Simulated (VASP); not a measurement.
# MnPt3 (Pm-3m) in VASP: a series of runs, part 2 of 2

VASP 6.6.1. The steps go on from the part before.

## Step 4: Single point, r2SCAN, collinear spin, ferromagnetic start

This run uses another cell than the first one, of 15.94 Å³/atom.

POSCAR reads:

```
MnPt3
1.0
    3.9951592483      0.0000000000      0.0000000000
    0.0000000000      3.9951592483      0.0000000000
    0.0000000000      0.0000000000      3.9951592483
Mn Pt
1 3
Direct
    0.0000000000      0.0000000000      0.0000000000
    0.0000000000      0.5000000000      0.5000000000
    0.5000000000      0.0000000000      0.5000000000
    0.5000000000      0.5000000000      0.0000000000
```

INCAR.step1 reads:

```
SYSTEM = MnPt3
PREC = Accurate
ENCUT = 520
ISMEAR = -1
SIGMA = 0.15
LREAL = .FALSE.
LASPH = .TRUE.
NELM = 150
ISPIN = 2
MAGMOM = 2.8 0 0 0
LMAXMIX = 4
NBANDS = 34
GGA = PE
ALGO = Normal
EDIFF = 1E-4
LWAVE = .TRUE.
LCHARG = .FALSE.
```

INCAR.step2 reads:

```
SYSTEM = MnPt3
PREC = Accurate
ENCUT = 520
EDIFF = 1E-6
ISMEAR = -1
SIGMA = 0.15
LREAL = .FALSE.
LASPH = .TRUE.
NELM = 150
ALGO = Normal
ISIF = 2
LWAVE = .FALSE.
LCHARG = .FALSE.
ISPIN = 2
MAGMOM = 2.8 0 0 0
LORBIT = 11
LMAXMIX = 4
METAGGA = R2SCAN
LMIXTAU = .TRUE.
NBANDS = 34
ISTART = 1
```

KPOINTS reads:

```
Automatic mesh
0
G
  6 6 6
  0 0 0
```

Potentials or basis: VASP PAW PBE potentials, release 64 (Mn_pv, Pt).

Command:

```console
$ cat potpaw_PBE.64/Mn_pv/POTCAR potpaw_PBE.64/Pt/POTCAR > POTCAR
$ cp INCAR.step1 INCAR
$ mpirun -np 1 vasp_std > vasp.out
$ cp INCAR.step2 INCAR
$ mpirun -np 1 vasp_std > vasp.out
```

OUTCAR:

```text
SYSTEM = MnPt3
   PREC = Accurate
   ENCUT = 520
   EDIFF = 1E-6
   ISMEAR = -1
   LREAL = .FALSE.
   LASPH = .TRUE.
   NELM = 150
   ISIF = 2
   ISPIN = 2
   LORBIT = 11
   METAGGA = R2SCAN
   ISTART = 1

 ion  position               nearest neighbor table
   1  0.000  0.000  0.000-   2 2.83   3 2.83   4 2.83   2 2.83   3 2.83   2 2.83   4 2.83   2 2.83
                             3 2.83   4 2.83   3 2.83   4 2.83
   2  0.000  0.500  0.500-   1 2.83   3 2.83   4 2.83   1 2.83   4 2.83   1 2.83   3 2.83   1 2.83
                             3 2.83   4 2.83   4 2.83   3 2.83
   3  0.500  0.000  0.500-   1 2.83   2 2.83   4 2.83   1 2.83   4 2.83   2 2.83   4 2.83   4 2.83
                             1 2.83   2 2.83   1 2.83   2 2.83
   4  0.500  0.500  0.000-   1 2.83   2 2.83   3 2.83   2 2.83   3 2.83   1 2.83   3 2.83   3 2.83
                             1 2.83   2 2.83   2 2.83   1 2.83

  LATTYP: Found a simple cubic cell.
 ALAT       =     3.9951592483

  Lattice vectors:

 A1 = (   3.9951592483,   0.0000000000,   0.0000000000)
 A2 = (   0.0000000000,   3.9951592483,   0.0000000000)
 A3 = (   0.0000000000,   0.0000000000,   3.9951592483)

Analysis of symmetry for initial positions (statically):
=====================================================================
 Subroutine PRICEL returns:
 Original cell was already a primitive cell.

 Routine SETGRP: Setting up the symmetry group for a
 simple cubic supercell.

 Subroutine GETGRP returns: Found 48 space group operations
 (whereof 48 operations were pure point group operations)
 out of a pool of 48 trial point group operations.

The static configuration has the point symmetry O_h .

Analysis of symmetry for dynamics (positions and initial velocities):
=====================================================================
 Subroutine PRICEL returns:
 Original cell was already a primitive cell.

 Routine SETGRP: Setting up the symmetry group for a
 simple cubic supercell.

[... 164 lines left out ...]

 E-fermi :   9.0810     XC(G=0): -13.8362

 val. band max:        9.0766614139   @ k =   0.5000   0.5000   0.3333
 cond. band min:       9.0842522394   @ k =   0.0000   0.0000   0.0000
 fundamental gap:      0.0075908255
 Fermi energy:         9.0810111900

 spin component 1

 k-point     1 :       0.0000    0.0000    0.0000
  band No.  band energies     occupation
      1     -43.2842      1.00000
      2     -43.2842      1.00000
      3     -43.2842      1.00000
      4      -0.2731      1.00000
      5       2.6321      1.00000
      6       3.0214      1.00000
[... 709 lines left out ...]
     32      24.8193      0.00000
     33      24.8890      0.00000
 Fermi energy:         9.0810111900

 spin component 2

 k-point     1 :       0.0000    0.0000    0.0000
  band No.  band energies     occupation
      1     -37.4977      1.00000
      2     -37.4977      1.00000
      3     -37.4977      1.00000
      4      -0.2548      1.00000
      5       2.7473      1.00000
      6       3.5268      1.00000
[... 709 lines left out ...]
     32      24.7704      0.00000
     33      24.8594      0.00000
 [bands above 33 left out]

------------------------ aborting loop because EDIFF is reached ----------------------------------------

  FORCE on cell =-STRESS in cart. coord.  units (eV):
  Direction    XX          YY          ZZ          XY          YZ          ZX
  --------------------------------------------------------------------------------------
  -------------------------------------------------------------------------------------
  Total       -4.6306613     -4.6306613     -4.6306613     -0.0000000      0.0000000     -0.0000000
  in kB     -116.3459624   -116.3459624   -116.3459624     -0.0000000      0.0000000     -0.0000000
  external PRESSURE =    -116.3459624 kB  Pullay stress =       0.0000000 kB

 VOLUME and BASIS-vectors are now :
 -----------------------------------------------------------------------------
  energy-cutoff  :      520.00
  volume of cell :       63.77
      direct lattice vectors                 reciprocal lattice vectors
     3.995159248  0.000000000  0.000000000     0.250302914  0.000000000  0.000000000
     0.000000000  3.995159248  0.000000000     0.000000000  0.250302914  0.000000000
     0.000000000  0.000000000  3.995159248     0.000000000  0.000000000  0.250302914

 POSITION                                       TOTAL-FORCE (eV/Angst)
 -----------------------------------------------------------------------------------
      0.00000      0.00000      0.00000         0.000000      0.000000      0.000000
      0.00000      1.99758      1.99758         0.000000      0.000000      0.000000
      1.99758      0.00000      1.99758         0.000000      0.000000      0.000000
      1.99758      1.99758      0.00000         0.000000      0.000000      0.000000
 -----------------------------------------------------------------------------------
    total drift:                                0.000000      0.000000     -0.000000

  FREE ENERGIE OF THE ION-ELECTRON SYSTEM (eV)
  ---------------------------------------------------
  free  energy   TOTEN  =      -171.3399951619 eV

  energy  without entropy=     -171.1003642559  energy(sigma->0) =     -171.22017971

 total charge

# of ion       s       p       d       tot
------------------------------------------
    1        0.284   6.207   4.887  11.378
    2        0.645   0.531   8.030   9.206
    3        0.645   0.531   8.030   9.206
    4        0.645   0.531   8.030   9.206
--------------------------------------------------
tot          2.218   7.800  28.977  38.995

 magnetization (x)

# of ion       s       p       d       tot
------------------------------------------
    1        0.022   0.033   4.083   4.138
    2       -0.023  -0.037   0.178   0.119
    3       -0.023  -0.037   0.178   0.119
    4       -0.023  -0.037   0.178   0.119
--------------------------------------------------
tot         -0.045  -0.078   4.617   4.494
```

It took 5.7 min on 1 thread of Intel Xeon 8259CL, shared host; peak memory 0.24 GiB.

What came out:

```yaml
Free_energy: -171.3400 eV
Pressure: -11.6 GPa
Net_moment: 4.60 μB per cell
Site_moments: Mn +4.14; Pt +0.12 μB
Valence_electrons_inside_the_program's_atomic_spheres: Mn 11.38; Pt 9.21
```

Levels at points of the mesh, in eV from the Fermi level:
Spin up:
```tsv
k point	band 21	band 22	band 23	band 24	band 25	band 26
(0.00, 0.00, 0.00)	0.00	0.48	0.48	0.48	1.95	1.95
(0.50, 0.00, 0.00)	-1.81	-1.67	-0.81	-0.77	0.48	7.36
(0.50, 0.50, 0.00)	-2.08	-1.59	-1.48	0.18	1.27	1.83
(0.50, 0.50, 0.50)	-0.26	-0.26	-0.26	0.05	0.05	0.05
```
Spin down:
| k point | band 15 | band 16 | band 17 | band 18 | band 19 | band 20 | band 21 | band 22 | band 23 | band 24 |
| --- | --- | --- | --- | --- | --- | --- | --- | --- | --- | --- |
| (0.00, 0.00, 0.00) | -0.91 | 0.24 | 0.75 | 0.75 | 0.75 | 2.08 | 2.08 | 2.08 | 2.94 | 2.94 |
| (0.50, 0.00, 0.00) | -2.29 | -1.79 | -1.79 | -1.70 | -0.68 | 0.75 | 1.77 | 1.77 | 2.44 | 2.54 |
| (0.50, 0.50, 0.00) | -2.28 | -2.28 | -2.22 | -1.42 | -1.37 | -0.66 | 2.06 | 2.06 | 2.14 | 2.14 |
| (0.50, 0.50, 0.50) | -1.82 | -0.13 | -0.13 | -0.13 | -0.03 | 0.30 | 0.30 | 0.30 | 2.52 | 2.52 |

Caveat: the cell stands under tension; the PAW data sets were made with another functional, which shifts forces and pressure a little; spin-orbit coupling is left out, which moves the levels of the heavy elements.

## Step 5: Single point, r2SCAN, collinear spin, ferromagnetic start

This run uses another cell than the first one, of 16.31 Å³/atom.

POSCAR reads:

```
MnPt3
1.0
    4.0258924503      0.0000000000      0.0000000000
    0.0000000000      4.0258924503      0.0000000000
    0.0000000000      0.0000000000      4.0258924503
Mn Pt
1 3
Direct
    0.0000000000      0.0000000000      0.0000000000
    0.0000000000      0.5000000000      0.5000000000
    0.5000000000      0.0000000000      0.5000000000
    0.5000000000      0.5000000000      0.0000000000
```

INCAR.step1 reads:

```
SYSTEM = MnPt3
ALGO = Normal
EDIFF = 1E-4
ENCUT = 520
GGA = PE
ISMEAR = -1
ISPIN = 2
LASPH = .True.
LCHARG = .False.
LMAXMIX = 4
LREAL = .False.
LWAVE = .True.
MAGMOM = 2.8 0 0 0
NBANDS = 34
NELM = 150
PREC = Accurate
SIGMA = 0.15
```

INCAR.step2 reads:

```
SYSTEM = MnPt3
ALGO = Normal
EDIFF = 1E-6
ENCUT = 520
ISIF = 2
ISMEAR = -1
ISPIN = 2
ISTART = 1
LASPH = .True.
LCHARG = .False.
LMAXMIX = 4
LMIXTAU = .True.
LORBIT = 11
LREAL = .False.
LWAVE = .False.
MAGMOM = 2.8 0 0 0
METAGGA = R2SCAN
NBANDS = 34
NELM = 150
PREC = Accurate
SIGMA = 0.15
```

KPOINTS reads:

```
k-points
0
Gamma
  6 6 6
  0 0 0
```

Command:

```console
$ cat potpaw_PBE.64/Mn_pv/POTCAR potpaw_PBE.64/Pt/POTCAR > POTCAR
$ cp INCAR.step1 INCAR
$ mpirun -np 1 vasp_std > vasp.out
$ cp INCAR.step2 INCAR
$ mpirun -np 1 vasp_std > vasp.out
```

It took 5.1 min on 1 thread of Intel Xeon 8259CL, shared host; peak memory 0.24 GiB.

It converged, with:

* Free energy: -171.2163 eV
* Pressure: -15.0 GPa
* Net moment: 4.64 μB per cell
* Site moments: Mn +4.17; Pt +0.12 μB
* Valence electrons inside the program's atomic spheres: Mn 11.35; Pt 9.16

Levels at points of the mesh, in eV from the Fermi level:
Spin up:
```csv
k point,band 20,band 21,band 22,band 23,band 24,band 25,band 26,band 27
"(0.00, 0.00, 0.00)",-0.67,-0.01,0.45,0.45,0.45,1.97,1.97,1.97
"(0.50, 0.00, 0.00)",-1.86,-1.75,-1.68,-0.80,-0.79,0.45,7.17,7.21
"(0.50, 0.50, 0.00)",-2.07,-2.07,-1.54,-1.43,0.13,1.22,1.77,1.77
"(0.50, 0.50, 0.50)",-0.76,-0.20,-0.20,-0.20,0.04,0.04,0.04,0.19
```
Spin down:
```csv
k point,band 16,band 17,band 18,band 19,band 20,band 21,band 22,band 23
"(0.00, 0.00, 0.00)",0.22,0.72,0.72,0.72,2.10,2.10,2.10,2.93
"(0.50, 0.00, 0.00)",-1.73,-1.73,-1.64,-0.66,0.72,1.81,1.81,2.47
"(0.50, 0.50, 0.00)",-2.19,-2.14,-1.38,-1.31,-0.58,2.00,2.00,2.18
"(0.50, 0.50, 0.50)",-0.06,-0.06,-0.06,0.06,0.29,0.29,0.29,2.50
```

Caveat: the cell stands under tension; the PAW data sets were made with another functional, which shifts forces and pressure a little; spin-orbit coupling is left out, which moves the levels of the heavy elements.

## Step 6: Summary

```tsv
cell	gap on the mesh (eV)	pressure (GPa)	moment (μB)
a = 3.932 Å, 4 atoms	none	-2.9	4.52
a = 3.964 Å, 4 atoms	none	-7.6	4.56
a = 3.995 Å, 4 atoms	none	-11.6	4.60
a = 4.026 Å, 4 atoms	none	-15.0	4.64
```

Alike in all rows: task single point; level r2SCAN; potentials or basis VASP PAW PBE potentials, release 64 (Mn_pv, Pt); spin collinear, ferromagnetic start; k mesh 6 × 6 × 6; cutoff (eV) 520; smearing fermi-dirac 0.15 eV.

Caveats: the PAW data sets were made with another functional, which shifts forces and pressure a little; spin-orbit coupling is left out, which moves the levels of the heavy elements; the cell stands under tension (at least some runs).

Total energies depend on the potentials used, so only differences within one code and one set of settings carry meaning.
